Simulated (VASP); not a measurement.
Set up this calculation in VASP 6.6.1, as the native input.

```
Task                   : single point
Functional             : BLYP
Potentials or basis    : VASP PAW PBE potentials, release 64 (Ta_pv, Co)
Cutoff                 : 520 eV
k mesh                 : 6 × 6 × 6
Occupations            : gaussian, width 0.1 eV
Spin                   : collinear spin, typed start
Starting moments       : [0.26, 1.65] μB
Dipole correction      : no
Further INCAR settings : ALGO = Normal; EDIFF = 1e-07; NBANDS = 21
```

The structure of TaCo lies in POSCAR:

```
TaCo
1.0
    3.0683990000      0.0000000000      0.0000000000
    0.0000000000      3.0683990000      0.0000000000
    0.0000000000      0.0000000000      3.0683990000
Ta Co
1 1
Direct
    0.0000000000      0.0000000000      0.0000000000
    0.5000000000      0.5000000000      0.5000000000
```

The cell comes from a database or a generator and needn't be the stable form of this composition.

These files were run (other wordings do the same):

INCAR

```
SYSTEM = TaCo
PREC     = Accurate       ! precision mode
ENCUT    = 520            ! plane-wave cutoff, eV
EDIFF    = 1E-7           ! SCF threshold, eV
ISMEAR   = 0              ! smearing method
SIGMA    = 0.1            ! smearing width, eV
LREAL    = .FALSE.        ! projectors in reciprocal space
LASPH    = .TRUE.         ! aspherical terms in the spheres
NELM     = 150            ! most SCF steps
ALGO     = Normal         ! electronic algorithm
ISIF     = 2              ! what is computed and relaxed
LWAVE    = .FALSE.        ! write WAVECAR
LCHARG   = .FALSE.        ! write CHGCAR
ISPIN    = 2              ! spin polarisation
MAGMOM   = 0.26 1.65      ! initial moments
LORBIT   = 11             ! projections on sites
LMAXMIX  = 4              ! l up to which the mixer works
GGA      = B5             ! functional
ALDAX    = 1.0          
AGGAX    = 1.0          
AGGAC    = 1.0          
ALDAC    = 0.0          
NBANDS   = 21             ! bands
```

KPOINTS

```
Automatic mesh
0
G
  6 6 6
  0 0 0
```

Potentials or basis: VASP PAW PBE potentials, release 64 (Ta_pv, Co).

Launch:

```bash
$ cat potpaw_PBE.64/Ta_pv/POTCAR potpaw_PBE.64/Co/POTCAR > POTCAR
$ mpirun -np 1 vasp_std > vasp.out
```

It gave:

```
Pressure                                              : 10.5 GPa
Band gap on the k mesh                                : none (metal or under the smearing width)
Net moment                                            : 1.81 μB per cell
Site moments                                          : Ta +0.30; Co +1.43 μB
Valence electrons inside the program's atomic spheres : Ta 8.88; Co 8.36
```

Caveat: the PAW data sets were made with another functional, which shifts forces and pressure a little.

It took 26 s on 1 thread of Intel(R) Xeon(R) Platinum 8559C (Emerald Rapids), on a shared host, peak memory 0.15 GiB.
